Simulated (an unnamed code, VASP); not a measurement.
# Cross-check of SnO2 (Cassiterite) between VASP and the unnamed code, part 2 of 2

Wanted: the spread between two codes on one cell, functional and k mesh. The cell is taken from a series of runs on this material, whose earlier steps may have relaxed, scaled, displaced or heated it; both programs get it as it stands.

VASP 6.6.1 and the unnamed code.

So far: Starting point; VASP: G0W0 gap, PBE.

## (3) the unnamed code: G0W0 gap, PBE

Level of this step: the unnamed code beside VASP: G0W0 on Kohn-Sham DFT, plane waves, PBE (unnamed code).

The unnamed code runs on its default PAW (the set named soft_2) files.

The same cell, functional and mesh now go to the unnamed code, which takes its cutoff from its data sets.

Input file input.yaml:

```yaml
crystal:
  lattice:
    - [4.738, 0.0, 0.0]
    - [0.0, 4.738, 0.0]
    - [0.0, 0.0, 3.05904]
  atoms:
    - { symbol: Sn, position: [0.0, 0.0, 0.0] }
    - { symbol: Sn, position: [0.5, 0.5, 0.5] }
    - { symbol: O, position: [0.3030055605, 0.3030055605, 0.0] }
    - { symbol: O, position: [0.1969944395, 0.8030055605, 0.5] }
    - { symbol: O, position: [0.6969944395, 0.6969944395, 0.0] }
    - { symbol: O, position: [0.8030055605, 0.1969944395, 0.5] }
kpoints:
  mp_grid: { grid: [4, 4, 4] }
hamiltonian:
  xc: pbe
scf:
  occupations: { method: fixed }
gw:
  n_empty_bands: 269
  ecut_chi: 140
  qp_bands: [v2, c2]
  qp_kpoints: band_edges
  screening: { model: contour_deformation }
```

On the command line:

```bash
$ dft run input.yaml --threads 3 --pin off --max-ram 92160MiB --backend cuda --devices 1 --max-vram 13GiB --events-out ev --progress --plain --runs-dir out
```

Numbers of over 12 decimals in the logs are rounded to 6 here.

Log:

```text
GPUs: using 1 of 1 available (devices: 1).
Engine: dft, x86_64-unknown-linux-gnu
Pseudopotentials: kind: paw
Pseudopotential: Sn, paw, valence charge 14, recommended cutoff 420 eV (normal), Sn.paw
Pseudopotential: O, paw, valence charge 6, recommended cutoff 420 eV (normal), O.paw
Functional definition: PBE
  parameter kappa = 0.804
  parameter beta = 0.066725
  exchange = pbe_x(kappa = kappa, mu = beta*pi^2/3)
  correlation = pbe_c(beta = beta)
device memory: the entry about to start is reckoned to put 0.8 GiB on a device that reports 66.9 GiB free (of which the cap on the GPU budget leaves the run 13.0 GiB)
GPU FFT provider: cuFFT
GPU libraries: cuBLAS 13.8.2, cuFFT 12.4.0, cuSOLVER 12.3.4
Crystal: 6 atoms, lattice volume = 68.671 Å³
Basis set: ecut = 420 eV, 1347 PW (Γ)
Bands: 32, of which v1, the nominal top of the filled ones, is band 26 counted from 1 (25 counted from 0)
Symmetry: 16 space group operations
Space group: P42/mnm (ITA 136), of the structure as read, at distance tolerance 4.1e-5 Å
k-points: 18 of 64
Non-local potential: Sn, projectors of the file, l = 0: 2, l = 1: 2, l = 2: 2, l = 3: 2
Non-local potential: O, projectors of the file, l = 0: 2, l = 1: 2, l = 2: 1
PAW form: soft (Blöchl's): semilocal exchange-correlation on the pseudo side does not see the compensation charge
PAW one-centre angular grid: Sn, 590 points (default); XC on 64 Gauss nodes
PAW one-centre angular grid: O, 110 points (default); XC on 64 Gauss nodes
Initial density: superposition of atomic densities (neutral atoms: chi_scale 0, normalization atom), corrected by the library's trained network
Initial wavefunctions: pseudopotential atomic-orbital guess
GPU buffer pool allocated for 24576 grid points (all kernels)
GPU transforms: local potential and band sums: pruned to the plane-wave sphere, on 32×32×24
Functional: x = pbe(κ = 0.804, μ = 0.219515), c = pbe(β = 0.066725)
SCF iter   1: F=—  HF=-14317.442723 eV  |F-HF|=—  |Δ(HF+E_count)|=         —  Δρ=1.11e-3  dr2=2.67e-4  ethr=1.77e-3  ⟨swp⟩=4.0  Hψ=2233  notcnv=0  defer=71
preconditioner: auto → Resta (q_TF=auto, 2.605 Å⁻¹)  ε∞=3.5  [insulator: Δε(μ)=1.777 eV  Ē_g=20.271 eV  n_scr=18 (ndim 8)  ℏωp=32.3 eV  f_vac=0.028  ε∞_Penn≈3.5]
SCF iter   2: F=—  HF=-14317.444537 eV  |F-HF|=—  |Δ(HF+E_count)|=   1.81e-3  Δρ=6.53e-4  dr2=9.22e-5  ethr=5.13e-7  ⟨swp⟩=2.7  Hψ=1258  notcnv=0  defer=71
SCF iter   3: F=—  HF=-14317.444838 eV  |F-HF|=—  |Δ(HF+E_count)|=   3.01e-4  Δρ=2.34e-4  dr2=2.31e-5  ethr=1.77e-7  ⟨swp⟩=2.2  Hψ=816  notcnv=0  defer=71
SCF iter   4: F=—  HF=-14317.444864 eV  |F-HF|=—  |Δ(HF+E_count)|=   2.63e-5  Δρ=5.52e-5  dr2=1.71e-6  ethr=4.45e-8  ⟨swp⟩=2.0  Hψ=755  notcnv=0  defer=72
SCF iter   5: F=—  HF=-14317.444865 eV  |F-HF|=—  |Δ(HF+E_count)|=   7.85e-7  Δρ=2.05e-5  dr2=2.07e-7  ethr=3.29e-9  ⟨swp⟩=2.2  Hψ=922  notcnv=0  defer=72
SCF iter   6: F=-14317.444865 eV  HF=-14317.444865 eV  |F-HF|=1.65e-9  |Δ(HF+E_count)|=   2.64e-7  Δρ=4.39e-6  dr2=1.25e-8  ethr=1.92e-10  ⟨swp⟩=8.9  Hψ=2298  notcnv=0
SCF 1 converged in 6 iterations: F = -14317.444865 eV  dr2 = 1.25e-8
  greatest PAW one-centre occupation: 0.997 electrons in one spin orbital (limit 2), on the Sn atom at site 0 (counted from 0), in its partial waves of l = 2
device memory: the entry about to start is reckoned to put 0.9 GiB (of the 0.9 GiB reckoned in all, the device holds 0.1 GiB already) on a device that reports 68.1 GiB free (of which the cap on the GPU budget leaves the run 12.9 GiB)
NSCF: frozen V_eff on 18 k-points, pencils in batches of 32, up to order 128
the band table was solved once the SCF had ended and its energy, with any forces and stress, was formed, with the checks that follow a solve (2294 applications of the Hamiltonian). They found nothing against the state; the energy, forces and stress were not computed again (output.eigenvalues in the input reference)
device memory: the entry about to start is reckoned to put 4.1 GiB on a device that reports 66.7 GiB free (of which the cap on the GPU budget leaves the run 13.0 GiB)
NSCF: frozen V_eff on 18 k-points
G₀W₀ screening: q 1/18
[... further progress lines ...]
SCF converged after 6 iterations
Free energy (F): -14317.444865 eV
Harris-Foulkes:  -14317.444865 eV  (|F-HF|=1.65e-9)
Internal energy: -14317.444865 eV  (E = F + TS)
E sigma→0 (E₀):  -14317.444865 eV
Fermi energy:    10.157731 eV
--- Per-component energies (eV) ---
  E_band       = -84.805885
  E_kinetic    = 1091.688490
  E_local      = -2803.135525  (includes V_loc(G=0)·N_el)
  E_nonlocal   = 135.901963
  E_hartree    = 1475.564938
  E_xc         = -1056.474337
  E_vxc        = -566.171847  (∫ρ·V_xc dr)
  E_paw        = -8932.220878  (= ΣΔE_a)
  E_vpaw       = -894.225714  (= ΣTr[D̂ρ^β])
  E_aug_tail   = 0.009894  (compensation charges beyond the density's cutoff)
  E_ewald      = -4228.779409
  E_smearing   = -0.000000  (= −TS)
  E_closure    = 0.000000  (closes the sum)
  Σ components = -14317.444865   (vs F -14317.444865, Δ=0.00e0)
--- Band table (eV; the first three rows and the last of 18) ---
  k-point 0: bands = [... 22 lower, 9.0435, 9.2724, 9.2724, 10.1577, 11.9381, 16.9888, 16.9888, 17.2426, ... 2 higher]
  k-point 1: bands = [... 22 lower, 7.5878, 9.2456, 9.2456, 9.6317, 14.4355, 17.9276, 19.1935, 19.1935, ... 2 higher]
  k-point 2: bands = [... 22 lower, 8.3927, 8.3927, 8.8366, 8.8366, 16.8310, 16.8310, 20.0207, 20.0207, ... 2 higher]
  k-point 17: bands = [... 22 lower, 9.1476, 9.1476, 9.2048, 9.2048, 15.2145, 15.2145, 19.3654, 19.3654, ... 2 higher]
--- G₀W₀: contour deformation, 7 samples at zero and on the imaginary axis and 2 off it, 64 q-points, 269 empty bands' worth ---
  eigenvalues of the whole cell's RPA ε∞ on this k-mesh (on a slab, of 1 + 4πα/V) = 4.0731, 4.0731, 4.4333; static W/v taken at q = 0 is 0.235010
  bands read: the sum over 295 bands ends inside a degenerate multiplet in 12 slots, whose members it reads at an even weight; the widest, k=1: bands 295 to 296 (counted from 1) at 1/2 each
  gw.qp_kpoints: band_edges: 7 of 18 stored k-points solved, in 1 pass; an edge of the gap read off the rows below is read off those points alone
    valence top: of the k-points left out ik 1 came nearest to being solved in a further pass, in band 26 (counted from 1, as in the quasiparticle table): it holds the edge there only if its correction is more favourable than any solved in that band by at least 0.441 eV; those differ by 0.261 eV
    conduction bottom: of the k-points left out ik 9 came nearest to being solved in a further pass, in band 27 (counted from 1, as in the quasiparticle table): it holds the edge there only if its correction is more favourable than any solved in that band by at least 2.013 eV; those differ by 0.591 eV
    ik  band        ε_KS         Σx   Σc(E_QP)       V_xc       Z   E_QP_lin       E_QP  E_QP is
     0    25      9.2724   -26.5448     4.8485   -20.8034  0.7633     8.3679     8.3795  root
     0    26     10.1577   -27.3238     5.1222   -21.2845  0.7642     9.2288     9.2406  root
     0    27     11.9381   -14.5884    -3.5821   -18.9296  0.8301    12.7009    12.6972  root
     0    28     16.9888    -8.5461    -4.5198   -13.7678  0.8350    17.6955    17.6907  root
     2    25      8.8366   -26.4460     5.2984   -20.0552  0.7569     7.7232     7.7442  root
     2    26      8.8366   -26.4460     5.2984   -20.0552  0.7569     7.7232     7.7442  root
     2    27     16.8310   -14.5781    -4.7842   -20.7120  0.8013    18.2045    18.1806  root
     2    28     16.8310   -14.5781    -4.7842   -20.7120  0.8013    18.2045    18.1806  root
     3    25      9.3268   -26.6420     4.8620   -20.8794  0.7636     8.4146     8.4264  root
     3    26      9.8500   -26.8547     5.0687   -20.8329  0.7638     8.8836     8.8969  root
     3    27     13.1363   -15.3824    -3.4584   -19.7084  0.8193    14.0095    14.0039  root
     3    28     16.4764   -12.5346    -4.5348   -18.1108  0.8124    17.5309    17.5176  root
     6    25      9.4713   -26.7121     4.9190   -20.8600  0.7641     8.5254     8.5382  root
     6    26      9.4713   -26.7121     4.9190   -20.8600  0.7641     8.5254     8.5382  root
     6    27     15.0690   -14.6960    -4.0642   -19.8252  0.8102    16.1467    16.1338  root
     6    28     15.0690   -14.6960    -4.0642   -19.8252  0.8102    16.1467    16.1338  root
     8    25      9.3931   -27.4467     4.4022   -22.2128  0.7728     8.5526     8.5614  root
     8    26      9.3931   -27.4467     4.4022   -22.2128  0.7728     8.5526     8.5614  root
     8    27     17.0736   -14.6838    -4.8172   -20.8499  0.7987    18.4480    18.4225  root
     8    28     17.0736   -14.6838    -4.8172   -20.8499  0.7987    18.4480    18.4225  root
    13    25      9.3661   -26.7880     5.0236   -20.7937  0.7626     8.3812     8.3955  root
    13    26      9.3661   -26.7880     5.0236   -20.7937  0.7626     8.3812     8.3955  root
    13    27     15.9881   -14.4823    -4.4714   -20.1560  0.8081    17.2070    17.1904  root
    13    28     15.9881   -14.4823    -4.4714   -20.1560  0.8081    17.2070    17.1904  root
    17    25      9.2048   -26.7025     5.3154   -20.3431  0.7581     8.1431     8.1608  root
    17    26      9.2048   -26.7025     5.3154   -20.3431  0.7581     8.1431     8.1608  root
    17    27     15.2145   -12.9920    -4.3447   -18.3651  0.8248    16.2525    16.2429  root
    17    28     15.2145   -12.9920    -4.3447   -18.3651  0.8248    16.2525    16.2429  root
```

The job ended after 28 s (1 × NVIDIA H100 80GB HBM3 (shared by up to 6 runs) with 3 threads of AMD EPYC 7R13 (Zen 3), shared host; peak memory 1.4 GiB).

The column dr2 measures how far the density is from self-consistency, as an energy; F and HF (Harris–Foulkes) agree once it is small.

## (4) Comparison

Known differences besides the potentials themselves: fixed occupations in the unnamed code, narrow Gaussian smearing in VASP; the cutoff is 420 eV in the unnamed code and 440 eV in VASP; VASP leaves aspherical gradient terms in its spheres out (LASPH is not set), the unnamed code keeps them; the unnamed code integrates over frequency by contour deformation, VASP on a grid of NOMEGA points; the unnamed code's G0W0 levels solve the quasiparticle equation, VASP's are linearised. Total energies have different zeros and are not compared.

Both answers:

```csv
quantity,unnamed code,VASP,difference
G0W0 gap on the mesh (eV),3.46,3.41,+0.05
Kohn-Sham gap under it (eV),1.78,1.75,+0.03
```

## (5) Summary of results

```
difference in G0W0 gap on the mesh (G0W0 gap, PBE) : 0.050 eV
```

In words: The difference in G0W0 gap on the mesh is 0.050 eV (G0W0 gap, PBE). How closely two codes agree says nothing of how well the functional describes the real material.

[Lines on the potential files, build, host, timing and source positions are cut from VASP's logs without a mark.]

[Logs are printed without paths, hosts, clocks, repeated set-up lines and the standing remarks that a program may print on its own settings, such as how far it seeks lower states.]

[Hosts, paths, dates, database ids (printed as entryN), source tags and the programs' standing remarks are cut or masked in the printed files.]

[VASP runs that did not converge can be left out without a line of their own.]
